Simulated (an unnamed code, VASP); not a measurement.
**RbMnBr3: VASP beside the unnamed code**

Wanted: the spread between two codes on one cell, functional and k mesh.

Method: plane waves, with VASP 6.6.1 beside it; single point at PBEsol and single point at PBEsol, DFT+U, in the unnamed code.

### 1. The structure

The structure is hexagonal, space group P6_3/mmc (No. 194). Conventional cell: a = 7.560 Å, b = 7.560 Å, c = 6.350 Å, α = 90.00°, β = 90.00°, γ = 120.00°. Nearest to Rb lie 12 Br at 3.78 to 3.87 Å. Br has 2 Mn at 2.68 Å and 4 Rb at 3.78 to 3.87 Å nearest. Mn has 6 Br at 2.68 Å nearest. Farther neighbours and most contacts between anions are not listed.

### 2. VASP: single point, PBEsol

With cell and atoms fixed, the geometry can't cause a difference; cores, projectors, grids and the points listed under the comparison can.

Lines of VASP's logs that name or quote its potential files are left out.

INCAR

```
SYSTEM = RbMnBr3
PREC = Normal
ENCUT = 350
EDIFF = 1E-06
NELM = 150
ISMEAR = 0
SIGMA = 0.05
LREAL = .FALSE.
ALGO = Normal
GGA = PS
NBANDS = 45
ISPIN = 2
MAGMOM = 0 0 0 0 0 0 0 0 4 -4
LMAXMIX = 4
LORBIT = 11
LWAVE = .FALSE.
LCHARG = .FALSE.
KPAR = 2
AMIX = 0.2
BMIX = 1E-04
AMIX_MAG = 0.8
BMIX_MAG = 1E-04
NEDOS = 1200
LASPH = .TRUE.
```

POSCAR

```
RbMnBr3
1.0
    7.5600000000      0.0000000000      0.0000000000
   -3.7800000000      6.5471520526      0.0000000000
    0.0000000000      0.0000000000      6.3500000000
Rb Br Mn
2 6 2
Direct
    0.6666666667      0.3333333333      0.2500000000
    0.3333333333      0.6666666667      0.7500000000
    0.3299999999      0.1650000000      0.7500000000
    0.1650000000      0.8350000000      0.2500000000
    0.8350000000      0.6700000001      0.7500000000
    0.6700000001      0.8350000000      0.2500000000
    0.8350000000      0.1650000000      0.7500000000
    0.1650000000      0.3299999999      0.2500000000
    0.0000000000      0.0000000000      0.5000000000
    0.0000000000      0.0000000000      0.0000000000
```

KPOINTS

```
Automatic mesh
0
Gamma
3 3 3
0 0 0
```

The projector-augmented-wave data sets are Rb_pv, Br and Mn (PBE family, release 64).

Command:

```console
$ mpirun -np 2 vasp_std
```

Numbers of over 12 decimals in the logs are rounded to 6 here.

Output:

```text
[banner, memory and clock lines left out]
running    2 mpi-ranks, on    1 nodes
 distrk:  each k-point on    1 cores,    2 groups
 distr:  one band on    1 cores,    1 groups

 POSCAR found type information on POSCAR RbBrMn
 POSCAR found :  3 types and      10 ions
|                                                                             |
|               ----> ADVICE to this user running VASP <----                  |
|                                                                             |
|     You enforced a specific xc type in the INCAR file but a different       |
|     [... a line on the potential file left out ...]
|     I HOPE YOU KNOW WHAT YOU ARE DOING!                                     |
|                                                                             |

 LDA part: xc-table for (Slater+PW92), standard interpolation
 POSCAR, INCAR and KPOINTS ok, starting setup
 FFT: planning ... GRIDC
 FFT: planning ... GRID_SOFT
 FFT: planning ... GRID
 WAVECAR not read
 entering main loop
       N       E                     dE             d eps       ncg     rms          rms(c)
DAV:   1     0.515173012145E+03    0.51517E+03   -0.21564E+04  1080   0.992E+02
DAV:   2     0.354400871113E+02   -0.47973E+03   -0.46285E+03  1176   0.286E+02
DAV:   3    -0.409064846310E+02   -0.76347E+02   -0.74989E+02  1568   0.108E+02
DAV:   4    -0.458565579450E+02   -0.49501E+01   -0.49196E+01  1504   0.325E+01
DAV:   5    -0.460087298784E+02   -0.15217E+00   -0.15190E+00  1472   0.573E+00    0.172E+01
DAV:   6    -0.440395228808E+02    0.19692E+01   -0.10991E+01  1667   0.272E+01    0.160E+01
DAV:   7    -0.440865898630E+02   -0.47067E-01   -0.13575E+00  1584   0.857E+00    0.125E+01
DAV:   8    -0.440355249275E+02    0.51065E-01   -0.26254E-01  1552   0.259E+00    0.766E+00
DAV:   9    -0.440146451899E+02    0.20880E-01   -0.18560E-01  1656   0.609E+00    0.245E+00
DAV:  10    -0.440161353349E+02   -0.14901E-02   -0.53540E-02  1640   0.360E+00    0.587E-01
DAV:  11    -0.440140905653E+02    0.20448E-02   -0.90096E-03  1592   0.730E-01    0.532E-01
DAV:  12    -0.440134266605E+02    0.66390E-03   -0.59284E-03  1552   0.453E-01    0.273E-01
DAV:  13    -0.440134763542E+02   -0.49694E-04   -0.58870E-04  1224   0.982E-02    0.152E-01
DAV:  14    -0.440134573362E+02    0.19018E-04   -0.19139E-04  1584   0.285E-01    0.467E-02
DAV:  15    -0.440134716177E+02   -0.14281E-04   -0.53499E-05  1584   0.510E-02    0.185E-02
DAV:  16    -0.440134728337E+02   -0.12160E-05   -0.46536E-06  1128   0.939E-03    0.612E-03
DAV:  17    -0.440134728420E+02   -0.82773E-08   -0.55190E-07   720   0.959E-03
   1 F= -.44013473E+02 E0= -.44013473E+02  d E =-.110600E-10  mag=    -0.0000
```

Hardware: 2 MPI ranks of Intel Xeon 6975P-C (Granite Rapids), shared host.

Parts of OUTCAR (step 2):

```text
ion  position               nearest neighbor table
   1  0.667  0.333  0.250-   4 3.78   6 3.78   6 3.78   4 3.78   8 3.78   8 3.78   7 3.87   7 3.87
                             5 3.87   5 3.87   3 3.87   3 3.87   2 5.40   2 5.40   2 5.40   2 5.40
   2  0.333  0.667  0.750-   7 3.78   3 3.78   3 3.78   7 3.78   5 3.78   5 3.78   4 3.87   4 3.87
                             8 3.87   8 3.87   6 3.87   6 3.87   1 5.40   1 5.40   1 5.40   1 5.40
   3  0.330  0.165  0.750-   9 2.68  10 2.68   2 3.78   2 3.78   1 3.87   1 3.87
   4  0.165  0.835  0.250-   9 2.68  10 2.68   1 3.78   1 3.78   2 3.87   2 3.87
   5  0.835  0.670  0.750-   9 2.68  10 2.68   2 3.78   2 3.78   1 3.87   1 3.87
   6  0.670  0.835  0.250-   9 2.68  10 2.68   1 3.78   1 3.78   2 3.87   2 3.87
   7  0.835  0.165  0.750-   9 2.68  10 2.68   2 3.78   2 3.78   1 3.87   1 3.87
   8  0.165  0.330  0.250-   9 2.68  10 2.68   1 3.78   1 3.78   2 3.87   2 3.87
   9  0.000  0.000  0.500-   5 2.68   8 2.68   6 2.68   3 2.68   7 2.68   4 2.68  10 3.17  10 3.17

  LATTYP: Found a hexagonal cell.
 ALAT       =     7.5600000000
 C/A-ratio  =     0.8399470899

 Subroutine GETGRP returns: Found 24 space group operations
 (whereof 12 operations were pure point group operations)

The static configuration has the point symmetry D_3d.
 The point group associated with its full space group is D_6h.

 Found      6 irreducible k-points:

   k-points           NKPTS =      6   k-points in BZ     NKDIM =      6   number of bands    NBANDS=     45

   dimension x,y,z NGX =    36 NGY =   36 NGZ =   30
   dimension x,y,z NGXF=    72 NGYF=   72 NGZF=   60

   ENCUT  =  350.0 eV  25.72 Ry    5.07 a.u.  11.53 11.53  9.69*2*pi/ulx,y,z

   NELECT =      70.0000    total number of electrons

 k-points in reciprocal lattice and weights: Automatic mesh
   0.00000000  0.00000000  0.00000000       0.037
   0.33333333 -0.00000000  0.00000000       0.222
   0.33333333  0.33333333  0.00000000       0.074
   0.00000000  0.00000000  0.33333333       0.074
   0.33333333 -0.00000000  0.33333333       0.444
   0.33333333  0.33333333  0.33333333       0.148

 average (electrostatic) potential at core
       1 -13.5605       2 -13.5605       3 -64.8808       4 -64.8808       5 -64.8808
       6 -64.8808       7 -64.8808       8 -64.8808       9 -48.9650      10 -48.9650

 E-fermi :   0.2343

 spin component 1
 k-point     1 :       0.0000    0.0000    0.0000
  band No.  band energies     occupation
    ...
     31      -1.2796      1.00000
     32      -1.2796      1.00000
     33      -0.9132      1.00000
     34      -0.0305      1.00000
     35      -0.0305      1.00000
     36       2.0739      0.00000
     37       2.1752      0.00000
     38       2.1752      0.00000
     39       2.9118      0.00000
     40       2.9802      0.00000
    ...

 k-point     2 :       0.3333   -0.0000    0.0000
  band No.  band energies     occupation
    ...
     31      -1.3103      1.00000
     32      -1.2698      1.00000
     33      -1.1911      1.00000
     34      -0.2967      1.00000
     35      -0.0323      1.00000
     36       2.1323      0.00000
     37       2.1960      0.00000
     38       2.2808      0.00000
     39       2.7710      0.00000
     40       2.9897      0.00000
    ...

 k-point     3 :       0.3333    0.3333    0.0000
  band No.  band energies     occupation
    ...
     31      -1.3287      1.00000
     32      -1.3287      1.00000
     33      -1.2229      1.00000
     34      -0.2254      1.00000
     35      -0.2254      1.00000
     36       2.1707      0.00000
     37       2.2661      0.00000
     38       2.2661      0.00000
     39       2.8352      0.00000
     40       2.8352      0.00000
    ...

 k-point     4 :       0.0000    0.0000    0.3333
  band No.  band energies     occupation
    ...
     31      -1.2057      1.00000
     32      -1.2057      1.00000
     33      -1.1017      1.00000
     34       0.0021      1.00000
     35       0.0021      1.00000
     36       1.9647      0.00000
     37       2.1531      0.00000
     38       2.1531      0.00000
     39       2.9709      0.00000
     40       2.9709      0.00000
    ...

 k-point     5 :       0.3333   -0.0000    0.3333
  band No.  band energies     occupation
    ...
     31      -1.3297      1.00000
     32      -1.2905      1.00000
     33      -1.1456      1.00000
     34      -0.3354      1.00000
     35       0.0086      1.00000
     36       2.0729      0.00000
     37       2.1808      0.00000
     38       2.2164      0.00000
     39       2.7351      0.00000
     40       2.9683      0.00000
    ...

 k-point     6 :       0.3333    0.3333    0.3333
  band No.  band energies     occupation
    ...
     31      -1.2946      1.00000
     32      -1.2946      1.00000
     33      -1.2213      1.00000
     34      -0.2267      1.00000
     35      -0.2267      1.00000
     36       2.1378      0.00000
     37       2.2089      0.00000
     38       2.2089      0.00000
     39       2.7988      0.00000
     40       2.7988      0.00000
    ...

  Total       -2.8138459     -2.8138459     -2.3767633      0.0000000      0.0000000      0.0000000
  in kB      -14.3437578    -14.3437578    -12.1157016      0.0000000      0.0000000      0.0000000
  external PRESSURE =     -13.6010724 kB  Pullay stress =       0.0000000 kB

  energy-cutoff  :      350.00
  volume of cell :      314.30
      direct lattice vectors                 reciprocal lattice vectors
     7.560000000  0.000000000  0.000000000     0.132275132  0.076369083  0.000000000
    -3.780000000  6.547152053  0.000000000     0.000000000  0.152738166  0.000000000
     0.000000000  0.000000000  6.350000000     0.000000000  0.000000000  0.157480315

 POSITION                                       TOTAL-FORCE (eV/Angst)
 -----------------------------------------------------------------------------------
      3.78000      2.18238      1.58750        -0.000000     -0.000000      0.000000
     -0.00000      4.36477      4.76250        -0.000000     -0.000000      0.000000
      1.87110      1.08028      4.76250        -0.235580     -0.136012      0.000000
     -1.90890      5.46687      1.58750        -0.235580      0.136012     -0.000000
      3.78000      4.38659      4.76250        -0.000000      0.272024      0.000000
      1.90890      5.46687      1.58750         0.235580      0.136012      0.000000
      5.68890      1.08028      4.76250         0.235580     -0.136012      0.000000
      0.00000      2.16056      1.58750         0.000000     -0.272024     -0.000000
      0.00000      0.00000      3.17500        -0.000000     -0.000000      0.000000
      0.00000      0.00000      0.00000        -0.000000     -0.000000      0.000000
 -----------------------------------------------------------------------------------
    total drift:                               -0.000001      0.000000     -0.000000

  FREE ENERGIE OF THE ION-ELECTRON SYSTEM (eV)
  ---------------------------------------------------
  free  energy   TOTEN  =       -44.0134728420 eV

  energy  without entropy=      -44.0134728420  energy(sigma->0) =      -44.01347284

 total charge
# of ion       s       p       d       tot
------------------------------------------
    1        0.030   5.952   0.036   6.019
    2        0.030   5.952   0.036   6.019
    3        1.602   3.238   0.013   4.853
    4        1.602   3.238   0.013   4.853
    5        1.602   3.238   0.013   4.853
    6        1.602   3.238   0.013   4.853
    7        1.602   3.238   0.013   4.853
    8        1.602   3.238   0.013   4.853
    9        0.207   0.203   4.905   5.314
   10        0.207   0.203   4.905   5.314
--------------------------------------------------
tot         10.085  31.735   9.962  51.783

 magnetization (x)
# of ion       s       p       d       tot
------------------------------------------
    1        0.000   0.000   0.000   0.000
    2        0.000   0.000   0.000   0.000
    3        0.000   0.000   0.000   0.000
    4        0.000   0.000   0.000   0.000
    5        0.000   0.000   0.000   0.000
    6        0.000   0.000   0.000   0.000
    7        0.000   0.000   0.000   0.000
    8        0.000   0.000   0.000   0.000
    9        0.030   0.024   4.273   4.328
   10       -0.030  -0.024  -4.273  -4.328
--------------------------------------------------
tot          0.000  -0.000   0.000  -0.000

[... 2 further parts left out ...]
```

The data set Mn keeps the semicore shell frozen, which is cheaper and a little less accurate.

[end of part 1 of 2]

[Lines on the potential files, build, host, timing and source positions are cut from VASP's logs without a mark.]

[Logs are printed without paths, hosts, clocks, repeated set-up lines and the standing remarks that a program may print on its own settings, such as how far it seeks lower states.]

[Hosts, paths, dates, database ids (printed as entryN), source tags and the programs' standing remarks are cut or masked in the printed files.]
